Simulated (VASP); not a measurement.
# CsTiS2 (R3m) in VASP: single point with PBE

Aim: the single point of CsTiS2 with PBE.

Program: VASP 6.6.1. These are calculated values, not measurements. Logs are shortened: lines on timing, memory, paths and dates and some standing lists are left out, and cuts for length are marked.

## Step 1: Starting point

The structure is trigonal, space group R3m (No. 160). The conventional cell has a = 3.730 Å, b = 3.730 Å, c = 23.894 Å, α = 90.00°, β = 90.00°, γ = 120.00°. Around Cs (site symmetry 3m) lie 6 S at 3.36 to 3.45 Å and 6 Cs at 3.73 Å. Ti (site symmetry 3m) has 6 S at 2.54 Å as nearest neighbours. Around S (site symmetry 3m) lie 3 Ti at 2.54 Å. S (site symmetry 3m) is surrounded by 3 Ti at 2.54 Å.

The cell comes from a database or a generator and needn't be the stable form of this composition.

## Step 2: Single point, PBE

Contents of INCAR:

```
PREC     = Accurate       # precision mode
ENCUT    = 500            # plane-wave cutoff, eV
EDIFF    = 1E-7           # SCF threshold, eV
ISMEAR   = 0              # smearing method
SIGMA    = 0.02           # smearing width, eV
LREAL    = F              # projectors in reciprocal space
LASPH    = T              # aspherical terms in the spheres
NELM     = 60             # most SCF steps
ALGO     = Normal         # electronic algorithm
ISIF     = 2              # what is computed and relaxed
LWAVE    = F              # write WAVECAR
LCHARG   = F              # write CHGCAR
GGA      = PE             # functional
```

Contents of KPOINTS:

```
Automatic mesh
0
Gamma
  4 4 4
```

Contents of POSCAR:

```
CsTiS2
1.0
    1.8650761316      1.0768022066      7.9647750000
   -1.8650761316      1.0768022066      7.9647750000
    0.0000000000     -2.1536044133      7.9647750000
Cs Ti S
1 1 2
Direct
    0.8331600000      0.8331600000      0.8331600000
    0.0024786700      0.0024786700      0.0024786700
    0.3918236700      0.3918236700      0.3918236700
    0.6125373300      0.6125373300      0.6125373300
```

Potentials or basis: VASP PAW PBE potentials, release 64 (Cs_sv_GW, Ti_sv_GW, S_GW).

The run is started by

```console
$ cat potpaw_PBE.64/Cs_sv_GW/POTCAR potpaw_PBE.64/Ti_sv_GW/POTCAR potpaw_PBE.64/S_GW/POTCAR > POTCAR
$ mpirun -np 1 vasp_std > vasp.out
```

OUTCAR:

```text
PREC = Accurate
   ENCUT = 500
   EDIFF = 1E-7
   ISMEAR = 0
   LREAL = F
   LASPH = T
   NELM = 60
   ISIF = 2
   GGA = PE

 ion  position               nearest neighbor table
   1  0.833  0.833  0.833-
   2  0.002  0.002  0.002-   3 2.54   3 2.54   3 2.54
   3  0.392  0.392  0.392-   2 2.54   2 2.54   2 2.54
   4  0.613  0.613  0.613-

  LATTYP: Found a trigonal (rhomboedric) cell.
 ALAT       =     8.2507970990
 COS(alpha) =     0.8978046090

  Lattice vectors:

 A1 = (   1.8650761316,   1.0768022066,   7.9647750000)
 A2 = (  -1.8650761316,   1.0768022066,   7.9647750000)
 A3 = (   0.0000000000,  -2.1536044133,   7.9647750000)

Analysis of symmetry for initial positions (statically):
=====================================================================
 Subroutine PRICEL returns:
 Original cell was already a primitive cell.

 Routine SETGRP: Setting up the symmetry group for a
 trigonal (rhombohedral) supercell.

 Subroutine GETGRP returns: Found  6 space group operations
 (whereof  6 operations were pure point group operations)
 out of a pool of 12 trial point group operations.

The static configuration has the point symmetry C_3v.

Analysis of symmetry for dynamics (positions and initial velocities):
=====================================================================
 Subroutine PRICEL returns:
 Original cell was already a primitive cell.

 Routine SETGRP: Setting up the symmetry group for a
 trigonal (rhombohedral) supercell.

 Subroutine GETGRP returns: Found  6 space group operations
 (whereof  6 operations were pure point group operations)
 out of a pool of 12 trial point group operations.

The dynamic configuration has the point symmetry C_3v.

 Subroutine INISYM returns: Found  6 space group operations
 (whereof  6 operations are pure point group operations),
 and found     1 'primitive' translations

----------------------------------------------------------------------------------------

                                     Primitive cell

  volume of cell :      95.9748

  direct lattice vectors                    reciprocal lattice vectors
     1.865076132  1.076802207  7.964775000     0.268085571  0.154779277  0.041850942
    -1.865076132  1.076802207  7.964775000    -0.268085571  0.154779277  0.041850942
     0.000000000 -2.153604413  7.964775000     0.000000000 -0.309558553  0.041850942

  length of vectors
     8.250797099  8.250797099  8.250797099     0.312374774  0.312374774  0.312374774

  position of ions in fractional coordinates (direct lattice)
     0.833160000  0.833160000  0.833160000
     0.002478670  0.002478670  0.002478670
     0.391823670  0.391823670  0.391823670
     0.612537330  0.612537330  0.612537330

  ion indices of the primitive-cell ions
   primitive index   ion index
                 1           1
                 2           2
                 3           3
                 4           4

----------------------------------------------------------------------------------------

 KPOINTS: Automatic mesh

Automatic generation of k-mesh.
 Grid dimensions read from file:
 generate k-points for:    4    4    4

 Generating k-lattice:

  Cartesian coordinates                     Fractional coordinates (reciprocal lattice)
     0.067021393  0.038694819  0.010462735     0.250000000  0.000000000 -0.000000000
    -0.067021393  0.038694819  0.010462735     0.000000000  0.250000000 -0.000000000
     0.000000000 -0.077389638  0.010462735    -0.000000000 -0.000000000  0.250000000

  Length of vectors
     0.078093693  0.078093693  0.078093693

  Shift w.r.t. Gamma in fractional coordinates (k-lattice)
     0.000000000  0.000000000  0.000000000

 Subroutine IBZKPT returns following result:
 ===========================================

 Found     13 irreducible k-points:

 Following reciprocal coordinates:
            Coordinates               Weight
  0.000000  0.000000  0.000000      1.000000
  0.250000  0.000000  0.000000      6.000000
  0.500000  0.000000  0.000000      3.000000
  0.250000  0.250000  0.000000      6.000000
  0.500000  0.250000 -0.000000     12.000000
 -0.250000  0.250000  0.000000      6.000000
  0.500000  0.500000  0.000000      3.000000
  0.250000  0.250000  0.250000      2.000000
  0.500000  0.250000  0.250000      6.000000
 -0.250000  0.250000  0.250000      6.000000
  0.500000  0.500000  0.250000      6.000000
 -0.250000  0.500000  0.250000      6.000000
  0.500000  0.500000  0.500000      1.000000
   k-points           NKPTS =     13   k-points in BZ     NKDIM =     13   number of bands    NBANDS=     20
   number of dos      NEDOS =    301   number of ions     NIONS =      4
   total plane-waves  NPLWV = 216000
   dimension x,y,z NGX =    60 NGY =   60 NGZ =   60
   dimension x,y,z NGXF=   120 NGYF=  120 NGZF=  120
   ions per type =               1   1   2
   NGX,Y,Z   is equivalent  to a cutoff of  12.09, 12.09, 12.09 a.u.
   NGXF,Y,Z  is equivalent  to a cutoff of  24.18, 24.18, 24.18 a.u.
 SYSTEM =  unknown system
   PREC   = accura    normal or accurate (medium, high low for compatibility)
   ISTART =      0    job   : 0-new  1-cont  2-samecut
   ICHARG =      2    charge: 1-file 2-atom 10-const
   ISPIN  =      1    spin polarized calculation?
   LNONCOLLINEAR =      F non collinear calculations
   LSORBIT =      F    spin-orbit coupling
   LASPH  =      T    aspherical Exc in radial PAW
   ENCUT  =  500.0 eV  36.75 Ry    6.06 a.u.  15.04 15.04 15.04*2*pi/ulx,y,z
   NELM   =     60;   NELMIN=  2; NELMDL= -5     # of ELM steps
   EDIFF  = 0.1E-06   stopping-criterion for ELM
   LREAL  =      F    real-space projection
   EDIFFG = 0.1E-05   stopping-criterion for IOM
   NSW    =      0    number of steps for IOM
   IBRION =     -1    ionic relax: 0-MD 1-quasi-New 2-CG
   NFREE  =      0    steps in history (QN), initial steepest desc. (CG)
   ISIF   =      2    stress and relaxation
   ISYM   =      2    0-nonsym 1-usesym 2-fastsym
   POTIM  = 0.5000    time-step for ionic-motion
   TEBEG  =    0.0;   TEEND  =   0.0 temperature during run
   PSTRESS=    0.0 pullay stress
   NELECT =      33.0000    total number of electrons
   NUPDOWN=      -1.0000    fix difference up-down
   EMIN   =  10.00;   EMAX   =-10.00  energy-range for DOS
   EFERMI =   0.00;   METHOD = LEGACY
   ISMEAR =     0;   SIGMA  =   0.02  broadening in eV -4-tet -1-fermi 0-gaus
   EFERMI_NEDOS =   21; number of points for ismear=-14 and -15
   IALGO  =     38    algorithm
   IMIX   =      4    mixing-type and parameters
     AMIX     =   0.40;   BMIX     =  1.00
     AMIX_MAG =   1.60;   BMIX_MAG =  1.00
  volume/ion in A,a.u.               =      23.99       161.92
  Fermi-wavevector in a.u.,A,eV,Ry     =   1.146904  2.167334 17.896950  1.315389
  Thomas-Fermi vector in A             =   2.283586
   LORBIT       =      0    0 simple, 1 ext, 2 COOP (PROOUT), +10 PAW based schemes
   GGA     = PE    functional components
   LHFCALC =     F    Hartree Fock is set to
   AEXX    =    0.0000 exact exchange contribution
   IVDW    =     0    specifies the selected vdW correction
   LEPSILON=     F    determine dielectric tensor
   LRPA    =     F    only Hartree local field effects (RPA)
 non-spin polarized calculation
 Gauss-broadening in eV      SIGMA  =   0.02
  energy-cutoff  :      500.00
  volume of cell :       95.97
 maximum number of plane-waves:      2452
   NGX = 29   NGY = 29   NGZ = 29

 number of electron      32.9999999 magnetization

 Free energy of the ion-electron system (eV)
  ---------------------------------------------------
  ext. energy  EPLUGINS =         0.00000000
  ---------------------------------------------------
  free energy    TOTEN  =       -25.79759871 eV

  energy without entropy =      -25.79560211  energy(sigma->0) =      -25.79660041

 E-fermi :   6.1540     XC(G=0):  -9.6978

 val. band max:        6.1524923697   @ k =   0.5000   0.2500   0.2500
 cond. band min:       6.2013356856   @ k =   0.5000   0.5000   0.5000
 fundamental gap:      0.0488433159
 Fermi energy:         6.1539598284

 k-point     1 :       0.0000    0.0000    0.0000
  band No.  band energies     occupation
      1     -51.8660      2.00000
      2     -28.1125      2.00000
      3     -28.1125      2.00000
      4     -27.9973      2.00000
      5     -17.0992      2.00000
      6      -7.5983      2.00000
[... 12 lines left out ...]
     19       6.5137      0.00000
     20       7.8003      0.00000

 k-point     2 :       0.2500    0.0000    0.0000
  band No.  band energies     occupation
      1     -51.8643      2.00000
      2     -28.1374      2.00000
      3     -28.1181      2.00000
      4     -27.9927      2.00000
      5     -16.9052      2.00000
      6      -7.2006      2.00000
[... 12 lines left out ...]
     19       7.1011      0.00000
     20       8.2119      0.00000

 k-point     3 :       0.5000    0.0000    0.0000
  band No.  band energies     occupation
      1     -51.8626      2.00000
      2     -28.1622      2.00000
      3     -28.1240      2.00000
      4     -27.9881      2.00000
      5     -16.6951      2.00000
      6      -6.6871      2.00000
[... 12 lines left out ...]
     19       7.0622      0.00000
     20       7.4166      0.00000

 k-point     4 :       0.2500    0.2500    0.0000
  band No.  band energies     occupation
      1     -51.8643      2.00000
      2     -28.1374      2.00000
      3     -28.1182      2.00000
      4     -27.9928      2.00000
      5     -16.9051      2.00000
      6      -7.2156      2.00000
[... 12 lines left out ...]
     19       7.1237      0.00000
     20       7.8481      0.00000

 k-point     5 :       0.5000    0.2500   -0.0000
  band No.  band energies     occupation
      1     -51.8626      2.00000
      2     -28.1527      2.00000
      3     -28.1335      2.00000
      4     -27.9883      2.00000
      5     -16.6964      2.00000
      6      -6.7133      2.00000
[... 12 lines left out ...]
     19       6.9587      0.00000
     20       7.9396      0.00000

 k-point     6 :      -0.2500    0.2500    0.0000
  band No.  band energies     occupation
      1     -51.8626      2.00000
      2     -28.1527      2.00000
      3     -28.1335      2.00000
      4     -27.9883      2.00000
      5     -16.6964      2.00000
      6      -6.7334      2.00000
[... 12 lines left out ...]
     19       6.9569      0.00000
     20       7.8956      0.00000

 k-point     7 :       0.5000    0.5000    0.0000
  band No.  band energies     occupation
      1     -51.8627      2.00000
      2     -28.1622      2.00000
      3     -28.1240      2.00000
      4     -27.9884      2.00000
      5     -16.6951      2.00000
      6      -6.6867      2.00000
[... 12 lines left out ...]
     19       7.0645      0.00000
     20       7.5646      0.00000

 k-point     8 :       0.2500    0.2500    0.2500
  band No.  band energies     occupation
      1     -51.8660      2.00000
      2     -28.1124      2.00000
      3     -28.1124      2.00000
      4     -27.9973      2.00000
      5     -17.0991      2.00000
      6      -7.6910      2.00000
[... 12 lines left out ...]
     19       6.6871      0.00000
     20       7.7221      0.00000

 k-point     9 :       0.5000    0.2500    0.2500
  band No.  band energies     occupation
      1     -51.8643      2.00000
      2     -28.1374      2.00000
      3     -28.1182      2.00000
      4     -27.9928      2.00000
      5     -16.9050      2.00000
      6      -7.2660      2.00000
[... 12 lines left out ...]
     19       7.1202      0.00000
     20       7.9581      0.00000

 k-point    10 :      -0.2500    0.2500    0.2500
  band No.  band energies     occupation
      1     -51.8626      2.00000
      2     -28.1622      2.00000
      3     -28.1240      2.00000
      4     -27.9883      2.00000
      5     -16.6951      2.00000
      6      -6.6868      2.00000
[... 12 lines left out ...]
     19       7.0621      0.00000
     20       7.4930      0.00000

 k-point    11 :       0.5000    0.5000    0.2500
  band No.  band energies     occupation
      1     -51.8643      2.00000
      2     -28.1374      2.00000
      3     -28.1183      2.00000
      4     -27.9929      2.00000
      5     -16.9050      2.00000
      6      -7.2778      2.00000
[... 12 lines left out ...]
     19       7.1434      0.00000
     20       7.7768      0.00000

 k-point    12 :      -0.2500    0.5000    0.2500
  band No.  band energies     occupation
      1     -51.8626      2.00000
      2     -28.1526      2.00000
      3     -28.1335      2.00000
      4     -27.9883      2.00000
      5     -16.6963      2.00000
      6      -6.6874      2.00000
[... 12 lines left out ...]
     19       6.9609      0.00000
     20       7.9510      0.00000

 k-point    13 :       0.5000    0.5000    0.5000
  band No.  band energies     occupation
      1     -51.8660      2.00000
      2     -28.1123      2.00000
      3     -28.1123      2.00000
      4     -27.9973      2.00000
      5     -17.0989      2.00000
      6      -7.7629      2.00000
[... 12 lines left out ...]
     19       6.8571      0.00000
     20       7.5951      0.00000

------------------------ aborting loop because EDIFF is reached ----------------------------------------

  FORCE on cell =-STRESS in cart. coord.  units (eV):
  Direction    XX          YY          ZZ          XY          YZ          ZX
  --------------------------------------------------------------------------------------
  -------------------------------------------------------------------------------------
  Total       -1.0976562     -1.0976562     -0.0544700      0.0000000      0.0000000      0.0000000
  in kB      -18.3239741    -18.3239741     -0.9093076      0.0000000      0.0000000      0.0000000
  external PRESSURE =     -12.5190853 kB  Pullay stress =       0.0000000 kB

 VOLUME and BASIS-vectors are now :
 -----------------------------------------------------------------------------
  energy-cutoff  :      500.00
  volume of cell :       95.97
      direct lattice vectors                 reciprocal lattice vectors
     1.865076132  1.076802207  7.964775000     0.268085571  0.154779277  0.041850942
    -1.865076132  1.076802207  7.964775000    -0.268085571  0.154779277  0.041850942
     0.000000000 -2.153604413  7.964775000     0.000000000 -0.309558553  0.041850942

 POSITION                                       TOTAL-FORCE (eV/Angst)
 -----------------------------------------------------------------------------------
      0.00000     -0.00000     19.90780         0.000000      0.000000     -0.046537
      0.00000     -0.00000      0.05923         0.000000     -0.000000      0.004270
      0.00000     -0.00000      9.36236         0.000000     -0.000000      0.147907
      0.00000     -0.00000     14.63617         0.000000      0.000000     -0.105640
 -----------------------------------------------------------------------------------
    total drift:                                0.000000     -0.000000     -0.000102

  FREE ENERGIE OF THE ION-ELECTRON SYSTEM (eV)
  ---------------------------------------------------
  free  energy   TOTEN  =       -25.7975987067 eV

  energy  without entropy=      -25.7956021055  energy(sigma->0) =      -25.79660041
```

Run time: 1.8 min. Hardware: 1 thread of AMD EPYC 9R45 (Zen 5), shared host; peak memory 0.48 GiB.

Results:

```
Free energy            : -25.7976 eV
Pressure               : -1.3 GPa
Largest force          : 0.148 eV/Å
Band gap on the k mesh : none (metal or under the smearing width)
```

Forces on the atoms (eV/Å):
```
Cs   0.000  0.000 -0.047
Ti   0.000  0.000  0.004
S    0.000  0.000  0.148
S    0.000  0.000 -0.106
```

Stress tensor (GPa, compression positive):
```
-1.83  0.00  0.00
 0.00 -1.83  0.00
 0.00  0.00 -0.09
```

Caveat: the k mesh is coarse (spacing up to 0.49 Å⁻¹), so the values aren't converged.

## Step 3: The reference run

An earlier run on the cell as given: functional PBE; potentials or basis VASP PAW PBE potentials, release 64 (Cs_sv, Ti_sv, S); cutoff 520 eV; k mesh 8 × 8 × 8; occupations fermi-dirac, width 0.05 eV; no spin polarisation.

* Pressure: -0.8 GPa
* Largest force: 0.061 eV/Å
* Band gap on the k mesh: none (metal or under the smearing width)
